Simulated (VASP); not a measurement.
# Hf3Ti2N4 in VASP: work function with PBE

Aim: the work function of Hf3Ti2N4 with PBE.

All numbers are computed with VASP 6.6.1; they aren't measurements. Logs are shortened: lines on timing, memory, paths and dates and some standing lists are left out, and cuts for length are marked.

### 1 The cell of the first run

The cell holds a slab with vacuum, 9 atoms: a = 3.118 Å, b = 3.118 Å, c = 25.062 Å, α = 90.00°, β = 90.00°, γ = 120.00°.

### 2 Work function, PBE (the (0 0 1) slab of HfTiN2, cut from the database cell, not relaxed)

Input file INCAR:

```
SYSTEM = Hf3Ti2N4
PREC     = Accurate       ! precision mode
ENCUT    = 520            ! plane-wave cutoff, eV
EDIFF    = 1E-6           ! SCF threshold, eV
ISMEAR   = 0              ! smearing method
SIGMA    = 0.05           ! smearing width, eV
LREAL    = .False.        ! projectors in reciprocal space
LASPH    = .True.         ! aspherical terms in the spheres
NELM     = 60             ! most SCF steps
ALGO     = Fast           ! electronic algorithm
ISIF     = 2              ! what is computed and relaxed
LWAVE    = .False.        ! write WAVECAR
LCHARG   = .True.         ! write CHGCAR
LDIPOL   = .True.       
IDIPOL   = 3            
DIPOL    = 0.5 0.5 0.500
GGA      = PE             ! functional
LELF     = .True.         ! ELF
LVHAR    = .True.       
LVACPOTAV= .True.
```

Input file KPOINTS:

```
regular mesh
0
Gamma
  10 10 1
  0 0 0
```

Input file POSCAR:

```
Hf3Ti2N4
1.0
    3.1183636123      0.0000000000      0.0000000000
   -1.5591818062      2.7005821066      0.0000000000
    0.0000000000      0.0000000000     25.0616378442
Hf N Ti
3 4 2
Direct
    0.6666666667      0.3333333333      0.2992621650
    0.3333333333      0.6666666667      0.5000000000
    0.0000000000      0.0000000000      0.7007378350
    0.3333333333      0.6666666667      0.3505870415
    0.6666666667      0.3333333333      0.4486751235
    0.0000000000      0.0000000000      0.5513248765
    0.3333333333      0.6666666667      0.6494129585
    0.0000000000      0.0000000000      0.3996310825
    0.6666666667      0.3333333333      0.6003689175
```

Potentials or basis: VASP PAW PBE potentials, release 64 (Hf_pv, N, Ti_sv).

Launch:

```console
cat potpaw_PBE.64/Hf_pv/POTCAR potpaw_PBE.64/N/POTCAR potpaw_PBE.64/Ti_sv/POTCAR > POTCAR
mpirun -np 1 vasp_std > vasp.out
```

OUTCAR:

```text
SYSTEM = Hf3Ti2N4
   PREC = Accurate
   ENCUT = 520
   EDIFF = 1E-6
   ISMEAR = 0
   LREAL = .False.
   LASPH = .True.
   NELM = 60
   ISIF = 2
   GGA = PE

 ion  position               nearest neighbor table
   1  0.667  0.333  0.299-   4 2.21   4 2.21   4 2.21   8 3.09   8 3.09   8 3.09
   2  0.333  0.667  0.500-   5 2.21   6 2.21   5 2.21   6 2.21   6 2.21   5 2.21   9 3.09   8 3.09
                             9 3.09   8 3.09   8 3.09   9 3.09
   3  0.000  0.000  0.701-   7 2.21   7 2.21   7 2.21   9 3.09   9 3.09   9 3.09
   4  0.333  0.667  0.351-   8 2.18   8 2.18   8 2.18   1 2.21   1 2.21   1 2.21
   5  0.667  0.333  0.449-   8 2.18   8 2.18   8 2.18   2 2.21   2 2.21   2 2.21
   6  0.000  0.000  0.551-   9 2.18   9 2.18   9 2.18   2 2.21   2 2.21   2 2.21
   7  0.333  0.667  0.649-   9 2.18   9 2.18   9 2.18   3 2.21   3 2.21   3 2.21
   8  0.000  0.000  0.400-   4 2.18   5 2.18   5 2.18   4 2.18   5 2.18   4 2.18   1 3.09   2 3.09
                             2 3.09   1 3.09   1 3.09   2 3.09
   9  0.667  0.333  0.600-   7 2.18   6 2.18   7 2.18   6 2.18   6 2.18   7 2.18   2 3.09   3 3.09
                             2 3.09   3 3.09   3 3.09   2 3.09

  LATTYP: Found a hexagonal cell.
 ALAT       =     3.1183636123
 C/A-ratio  =     8.0367913945

  Lattice vectors:

 A1 = (   3.1183636123,   0.0000000000,   0.0000000000)
 A2 = (  -1.5591818062,   2.7005821066,   0.0000000000)
 A3 = (   0.0000000000,   0.0000000000,  25.0616378442)

Analysis of symmetry for initial positions (statically):
=====================================================================
 Subroutine PRICEL returns:
 Original cell was already a primitive cell.

 Routine SETGRP: Setting up the symmetry group for a
 hexagonal supercell.

 Subroutine GETGRP returns: Found 12 space group operations
 (whereof  6 operations were pure point group operations)
 out of a pool of 24 trial point group operations.

The static configuration has the point symmetry C_3v.
 The point group associated with its full space group is D_3d.

Analysis of symmetry for dynamics (positions and initial velocities):
=====================================================================
 Subroutine PRICEL returns:
 Original cell was already a primitive cell.

 Routine SETGRP: Setting up the symmetry group for a
 hexagonal supercell.

 Subroutine GETGRP returns: Found 12 space group operations
 (whereof  6 operations were pure point group operations)
 out of a pool of 24 trial point group operations.

The dynamic configuration has the point symmetry C_3v.
 The point group associated with its full space group is D_3d.

 Subroutine INISYM returns: Found 12 space group operations
 (whereof  6 operations are pure point group operations),
 and found     1 'primitive' translations

----------------------------------------------------------------------------------------

                                     Primitive cell

  volume of cell :     211.0540

  direct lattice vectors                    reciprocal lattice vectors
     3.118363612  0.000000000  0.000000000     0.320681012  0.185145269  0.000000000
    -1.559181806  2.700582107  0.000000000     0.000000000  0.370290538  0.000000000
     0.000000000  0.000000000 25.061637844     0.000000000  0.000000000  0.039901622

  length of vectors
     3.118363612  3.118363612 25.061637844     0.370290538  0.370290538  0.039901622

  position of ions in fractional coordinates (direct lattice)
     0.666666667  0.333333333  0.299262165
     0.333333333  0.666666667  0.500000000
     0.000000000  0.000000000  0.700737835
     0.333333333  0.666666667  0.350587041
     0.666666667  0.333333333  0.448675124
     0.000000000  0.000000000  0.551324876
     0.333333333  0.666666667  0.649412959
     0.000000000  0.000000000  0.399631083
     0.666666667  0.333333333  0.600368917

  ion indices of the primitive-cell ions
   primitive index   ion index
                 1           1
                 2           2
                 3           3
                 4           4
                 5           5
                 6           6
                 7           7
                 8           8
                 9           9

----------------------------------------------------------------------------------------

 KPOINTS: regular mesh

Automatic generation of k-mesh.
 Grid dimensions read from file:
 generate k-points for:   10   10    1

 Generating k-lattice:

  Cartesian coordinates                     Fractional coordinates (reciprocal lattice)
     0.032068101  0.018514527  0.000000000     0.100000000  0.000000000  0.000000000
     0.000000000  0.037029054  0.000000000     0.000000000  0.100000000  0.000000000
     0.000000000  0.000000000  0.039901622     0.000000000  0.000000000  1.000000000

  Length of vectors
     0.037029054  0.037029054  0.039901622

  Shift w.r.t. Gamma in fractional coordinates (k-lattice)
     0.000000000  0.000000000  0.000000000

 Subroutine IBZKPT returns following result:
 ===========================================

 Found     14 irreducible k-points:

 Following reciprocal coordinates:
            Coordinates               Weight
  0.000000  0.000000  0.000000      1.000000
  0.100000  0.000000  0.000000      6.000000
  0.200000  0.000000  0.000000      6.000000
  0.300000  0.000000  0.000000      6.000000
  0.400000  0.000000  0.000000      6.000000
  0.500000  0.000000  0.000000      3.000000
  0.100000  0.100000  0.000000      6.000000
  0.200000  0.100000  0.000000     12.000000
  0.300000  0.100000  0.000000     12.000000
  0.400000  0.100000  0.000000     12.000000
  0.200000  0.200000  0.000000      6.000000
  0.300000  0.200000  0.000000     12.000000
  0.400000  0.200000  0.000000      6.000000
  0.300000  0.300000  0.000000      6.000000
   k-points           NKPTS =     14   k-points in BZ     NKDIM =     14   number of bands    NBANDS=     44
   number of dos      NEDOS =    301   number of ions     NIONS =      9
   total plane-waves  NPLWV = 110592
   dimension x,y,z NGX =    24 NGY =   24 NGZ =  192
   dimension x,y,z NGXF=    48 NGYF=   48 NGZF=  384
   ions per type =               3   4   2
   NGX,Y,Z   is equivalent  to a cutoff of  12.79, 12.79, 12.74 a.u.
   NGXF,Y,Z  is equivalent  to a cutoff of  25.59, 25.59, 25.47 a.u.
 SYSTEM =  Hf3Ti2N4
   PREC   = accura    normal or accurate (medium, high low for compatibility)
   ISTART =      0    job   : 0-new  1-cont  2-samecut
   ICHARG =      2    charge: 1-file 2-atom 10-const
   ISPIN  =      1    spin polarized calculation?
   LNONCOLLINEAR =      F non collinear calculations
   LSORBIT =      F    spin-orbit coupling
   LASPH  =      T    aspherical Exc in radial PAW
   ENCUT  =  520.0 eV  38.22 Ry    6.18 a.u.   5.80  5.80 46.60*2*pi/ulx,y,z
   NELM   =     60;   NELMIN=  2; NELMDL= -5     # of ELM steps
   EDIFF  = 0.1E-05   stopping-criterion for ELM
   LREAL  =      F    real-space projection
   EDIFFG = 0.1E-04   stopping-criterion for IOM
   NSW    =      0    number of steps for IOM
   IBRION =     -1    ionic relax: 0-MD 1-quasi-New 2-CG
   NFREE  =      0    steps in history (QN), initial steepest desc. (CG)
   ISIF   =      2    stress and relaxation
   ISYM   =      2    0-nonsym 1-usesym 2-fastsym
   POTIM  = 0.5000    time-step for ionic-motion
   TEBEG  =    0.0;   TEEND  =   0.0 temperature during run
   PSTRESS=    0.0 pullay stress
   NELECT =      74.0000    total number of electrons
   NUPDOWN=      -1.0000    fix difference up-down
   EMIN   =  10.00;   EMAX   =-10.00  energy-range for DOS
   EFERMI =   0.00;   METHOD = LEGACY
   ISMEAR =     0;   SIGMA  =   0.05  broadening in eV -4-tet -1-fermi 0-gaus
   EFERMI_NEDOS =   21; number of points for ismear=-14 and -15
   IALGO  =     68    algorithm
   IMIX   =      4    mixing-type and parameters
     AMIX     =   0.40;   BMIX     =  1.00
     AMIX_MAG =   1.60;   BMIX_MAG =  1.00
  volume/ion in A,a.u.               =      23.45       158.25
  Fermi-wavevector in a.u.,A,eV,Ry     =   1.154394  2.181489 18.131483  1.332626
  Thomas-Fermi vector in A             =   2.291031
   LORBIT       =      0    0 simple, 1 ext, 2 COOP (PROOUT), +10 PAW based schemes
   GGA     = PE    functional components
   LHFCALC =     F    Hartree Fock is set to
   AEXX    =    0.0000 exact exchange contribution
   IVDW    =     0    specifies the selected vdW correction
   LEPSILON=     F    determine dielectric tensor
   LRPA    =     F    only Hartree local field effects (RPA)
 non-spin polarized calculation
 RMM-DIIS sequential band-by-band and
 Gauss-broadening in eV      SIGMA  =   0.05
  energy-cutoff  :      520.00
  volume of cell :      211.05
 maximum number of plane-waves:      5712
 NGX is ok and might be reduce to    24
   NGX = 11   NGY = 11   NGZ = 93

 dipolmoment           0.000000      0.000000     -0.000000 electrons x Angstroem

 number of electron      73.9999995 magnetization

 dipolmoment           0.000000      0.000000      0.000000 electrons x Angstroem

 Free energy of the ion-electron system (eV)
  ---------------------------------------------------
  ext. energy  EPLUGINS =         0.00000000
  ---------------------------------------------------
  free energy    TOTEN  =       -90.35798493 eV

  energy without entropy =      -90.34807542  energy(sigma->0) =      -90.35303017

 E-fermi :   2.2981     XC(G=0):  -7.1517

 val. band max:        2.2743599113   @ k =   0.4000   0.1000   0.0000
 cond. band min:       2.3162735196   @ k =   0.1000   0.1000   0.0000
 fundamental gap:      0.0419136083
 Fermi energy:         2.2981219279

 k-point     1 :       0.0000    0.0000    0.0000
  band No.  band energies     occupation
      1     -55.5337      2.00000
      2     -55.5336      2.00000
      3     -31.9016      2.00000
      4     -31.8788      2.00000
      5     -31.6573      2.00000
      6     -31.6573      2.00000
[... 36 lines left out ...]
     43       3.4895      0.00000
     44       3.5539      0.00000
[... 570 lines left out ...]
      4     -31.9148      2.00000
      5     -31.8524      2.00000
      6     -31.8508      2.00000
[... 36 lines left out ...]
     43       3.8268      0.00000
     44       5.1409      0.00000

------------------------ aborting loop because EDIFF is reached ----------------------------------------

  FORCE on cell =-STRESS in cart. coord.  units (eV):
  Direction    XX          YY          ZZ          XY          YZ          ZX
  --------------------------------------------------------------------------------------
  -------------------------------------------------------------------------------------
  Total        0.1082609      0.1082609     -0.8952056     -0.0000000      0.0000000      0.0000000
  in kB        0.8218422      0.8218422     -6.7957872     -0.0000000      0.0000000      0.0000000
  external PRESSURE =      -1.7173676 kB  Pullay stress =       0.0000000 kB

 VOLUME and BASIS-vectors are now :
 -----------------------------------------------------------------------------
  energy-cutoff  :      520.00
  volume of cell :      211.05
      direct lattice vectors                 reciprocal lattice vectors
     3.118363612  0.000000000  0.000000000     0.320681012  0.185145269  0.000000000
    -1.559181806  2.700582107  0.000000000     0.000000000  0.370290538  0.000000000
     0.000000000  0.000000000 25.061637844     0.000000000  0.000000000  0.039901622

 POSITION                                       TOTAL-FORCE (eV/Angst)
 -----------------------------------------------------------------------------------
      1.55918      0.90019      7.50000        -0.000000     -0.000000      0.407939
     -0.00000      1.80039     12.53082        -0.000000     -0.000000      0.000000
      0.00000      0.00000     17.56164        -0.000000     -0.000000     -0.407939
     -0.00000      1.80039      8.78629        -0.000000     -0.000000      0.192174
      1.55918      0.90019     11.24453        -0.000000     -0.000000     -0.049338
      0.00000      0.00000     13.81710         0.000000     -0.000000      0.049338
     -0.00000      1.80039     16.27535         0.000000     -0.000000     -0.192174
      0.00000      0.00000     10.01541         0.000000      0.000000     -0.915669
      1.55918      0.90019     15.04623        -0.000000     -0.000000      0.915669
 -----------------------------------------------------------------------------------
    total drift:                               -0.000000      0.000000      0.000000

  FREE ENERGIE OF THE ION-ELECTRON SYSTEM (eV)
  ---------------------------------------------------
  free  energy   TOTEN  =       -90.3579849277 eV

  energy  without entropy=      -90.3480754212  energy(sigma->0) =      -90.35303017

 vacuum level on the upper side and lower side of the slab         6.778         6.778
```

It took 5.2 min on 1 thread of Intel Xeon Platinum 8488C (Sapphire Rapids), shared host; peak memory 0.4 GiB.

What came out:

| Quantity | Value |
| --- | --- |
| Free energy | -90.3580 eV |
| Largest force | 0.916 eV/Å |
| Band gap on the k mesh | none (metal or under the smearing width) |
| Work function of the upper face | 4.48 eV |
| Work function of the lower face | 4.48 eV |

Forces on the atoms (eV/Å):
```
Hf   0.000  0.000  0.408
Hf   0.000  0.000  0.000
Hf   0.000  0.000 -0.408
N    0.000  0.000  0.192
N    0.000  0.000 -0.049
N    0.000  0.000  0.049
N    0.000  0.000 -0.192
Ti   0.000  0.000 -0.916
Ti   0.000  0.000  0.916
```

The run has no spin-orbit coupling, so splittings on Hf are missing.
